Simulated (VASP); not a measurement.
# BaFeO3 (Pm-3m) in VASP: further runs, part 2 of 2

VASP 6.6.1. The steps go on from the part before.

## (3) Relaxation of cell and atoms, LDA, collinear spin, ferromagnetic start

This run uses another cell than the first one, of 12.34 Å³/atom.

Contents of INCAR:

```
SYSTEM = BaFeO3
ALGO = Normal ; EDIFF = 1E-6
EDIFFG = -0.005 ; ENCUT = 600
GGA = CA ; IBRION = 2
ISIF = 3 ; ISMEAR = 0
ISPIN = 2 ; LASPH = .TRUE.
LCHARG = .FALSE. ; LMAXMIX = 4
LORBIT = 11 ; LREAL = .FALSE.
LWAVE = .FALSE. ; MAGMOM = 0 4 0 0 0
NELM = 150 ; NSW = 80
PREC = Accurate ; SIGMA = 0.1
```

Contents of KPOINTS:

```
k-points
0
G
  8 8 8
  0 0 0
```

Contents of POSCAR:

```
BaFeO3
1.0
    3.9515666733      0.0000000000      0.0000000000
    0.0000000000      3.9515666733      0.0000000000
    0.0000000000      0.0000000000      3.9515666733
Ba Fe O
1 1 3
Direct
    0.0000000000      0.0000000000      0.0000000000
    0.5000000000      0.5000000000      0.5000000000
    0.0000000000      0.5000000000      0.5000000000
    0.5000000000      0.0000000000      0.5000000000
    0.5000000000      0.5000000000      0.0000000000
```

Potentials or basis: VASP PAW LDA potentials, release 64 (Ba_sv, Fe, O).

Started as:

```bash
$ cat potpaw_LDA.64/Ba_sv/POTCAR potpaw_LDA.64/Fe/POTCAR potpaw_LDA.64/O/POTCAR > POTCAR
$ mpirun -np 1 vasp_std > vasp.out
```

OUTCAR:

```text
SYSTEM = BaFeO3
   EDIFF = 1E-6
   EDIFFG = -0.005
   ENCUT = 600
   GGA = CA
   IBRION = 2
   ISIF = 3
   ISMEAR = 0
   ISPIN = 2
   LASPH = .TRUE.
   LORBIT = 11
   LREAL = .FALSE.
   NELM = 150
   NSW = 80
   PREC = Accurate

 ion  position               nearest neighbor table
   1  0.000  0.000  0.000-   3 2.79   4 2.79   5 2.79   3 2.79   4 2.79   3 2.79   5 2.79   3 2.79
                             4 2.79   5 2.79   4 2.79   5 2.79   2 3.42   2 3.42   2 3.42   2 3.42
   2  0.500  0.500  0.500-   3 1.98   4 1.98   5 1.98   5 1.98   4 1.98   3 1.98   1 3.42   1 3.42
                             1 3.42   1 3.42   1 3.42   1 3.42   1 3.42   1 3.42
   3  0.000  0.500  0.500-   2 1.98   2 1.98   1 2.79   1 2.79   1 2.79   1 2.79
   4  0.500  0.000  0.500-   2 1.98   2 1.98   1 2.79   1 2.79   1 2.79   1 2.79
   5  0.500  0.500  0.000-   2 1.98   2 1.98   1 2.79   1 2.79   1 2.79   1 2.79

  LATTYP: Found a simple cubic cell.
 ALAT       =     3.9515666733

  Lattice vectors:

 A1 = (   3.9515666733,   0.0000000000,   0.0000000000)
 A2 = (   0.0000000000,   3.9515666733,   0.0000000000)
 A3 = (   0.0000000000,   0.0000000000,   3.9515666733)

Analysis of symmetry for initial positions (statically):
=====================================================================
 Subroutine PRICEL returns:
 Original cell was already a primitive cell.

 Routine SETGRP: Setting up the symmetry group for a
 simple cubic supercell.

[... 303 lines left out ...]
--------------------------------------- Ionic step        4  -------------------------------------------

 number of electron      35.9999984 magnetization       3.2647139

 Free energy of the ion-electron system (eV)
  ---------------------------------------------------
  ext. energy  EPLUGINS =         0.00000000
  ---------------------------------------------------
  free energy    TOTEN  =       -38.57381675 eV

  energy without entropy =      -38.56206407  energy(sigma->0) =      -38.56794041

 E-fermi :   3.5992     XC(G=0): -12.2097

 val. band max:        3.5716187873   @ k =   0.3750   0.1250   0.1250
 cond. band min:       3.6039614206   @ k =   0.3750   0.2500   0.1250
 fundamental gap:      0.0323426334
 Fermi energy:         3.5992208282

 spin component 1

 k-point     1 :       0.0000    0.0000    0.0000
  band No.  band energies     occupation
      1     -21.3056      1.00000
      2     -14.3665      1.00000
      3     -13.2951      1.00000
      4     -13.2951      1.00000
      5      -6.5890      1.00000
      6      -6.5890      1.00000
[... 637 lines left out ...]
     23      11.7613      0.00000
     24      12.7643      0.00000

 [... further k-points ...]

 spin component 2

 k-point     1 :       0.0000    0.0000    0.0000
  band No.  band energies     occupation
      1     -21.2732      1.00000
      2     -14.0770      1.00000
      3     -12.9522      1.00000
      4     -12.9522      1.00000
      5      -6.5360      1.00000
      6      -6.5360      1.00000
[... 671 lines left out ...]
  FREE ENERGIE OF THE ION-ELECTRON SYSTEM (eV)
  ---------------------------------------------------
  free  energy   TOTEN  =       -38.5738167473 eV

  energy  without entropy=      -38.5620640677  energy(sigma->0) =      -38.56794041

 reached required accuracy - stopping structural energy minimisation

 total charge

# of ion       s       p       d       tot
------------------------------------------
    1        2.013   5.650   0.408   8.070
    2        0.419   0.672   6.085   7.177
    3        1.554   3.409   0.000   4.963
    4        1.554   3.409   0.000   4.963
    5        1.554   3.409   0.000   4.963
--------------------------------------------------
tot          7.092  16.549   6.493  30.135

 magnetization (x)

# of ion       s       p       d       tot
------------------------------------------
    1        0.002   0.017   0.011   0.030
    2        0.010   0.010   2.527   2.548
    3        0.009   0.159   0.000   0.168
    4        0.009   0.159   0.000   0.168
    5        0.009   0.159   0.000   0.168
--------------------------------------------------
tot          0.040   0.504   2.538   3.082
```

Wall time 2.6 min (1 thread of Intel Xeon Platinum 8559C (Emerald Rapids), shared host); peak memory 0.25 GiB.

What came out:

* Free energy: -38.5738 eV
* Relaxed volume: 11.46 Å³/atom
* Relaxed cell: a = 3.856 Å, b = 3.856 Å, c = 3.856 Å, α = 90.00°, β = 90.00°, γ = 90.00°
* Space group after relaxing (to 0.1 Å): Pm-3m (No. 221)
* Energy gained by relaxing: 28.8 meV/atom
* Ionic steps: 4
* Pressure after relaxing: 0.0 GPa
* Net moment: 3.26 μB per cell
* Site moments: Ba +0.03; Fe +2.55; O +0.17 μB
* Valence electrons inside the program's atomic spheres: Ba 8.07; Fe 7.18; O 4.96

Step by step:
```tsv
step	energy change (eV)	largest force (eV/Å)	pressure (GPa)	volume (Å³)
1	0.0000	0.0000	-10.37	61.70
2	-0.0821	0.0000	8.63	54.84
3	-0.1441	0.0000	-0.38	57.43
4	-0.1442	0.0000	-0.05	57.31
```

Final structure:
```yaml
crystal:
  lattice:
    - [3.85554, 0.00000, 0.00000]
    - [0.00000, 3.85554, 0.00000]
    - [0.00000, 0.00000, 3.85554]
  atoms:
    - { symbol: Ba, position: [0.00000, 0.00000, 0.00000] }
    - { symbol: Fe, position: [0.50000, 0.50000, 0.50000] }
    - { symbol: O, position: [0.00000, 0.50000, 0.50000] }
    - { symbol: O, position: [0.50000, 0.00000, 0.50000] }
    - { symbol: O, position: [0.50000, 0.50000, 0.00000] }
```

Caveat: spin-orbit coupling is left out, which moves the levels of the heavy elements; a cell with one magnetic atom can't hold antiferromagnetic order, which such compounds often take; semilocal functionals often make such compounds metallic where correlation or magnetic order opens a gap, which also shifts bond lengths. With open d or f shells a metallic result of LDA can be an artefact of self-interaction; +U or a hybrid may open a gap.
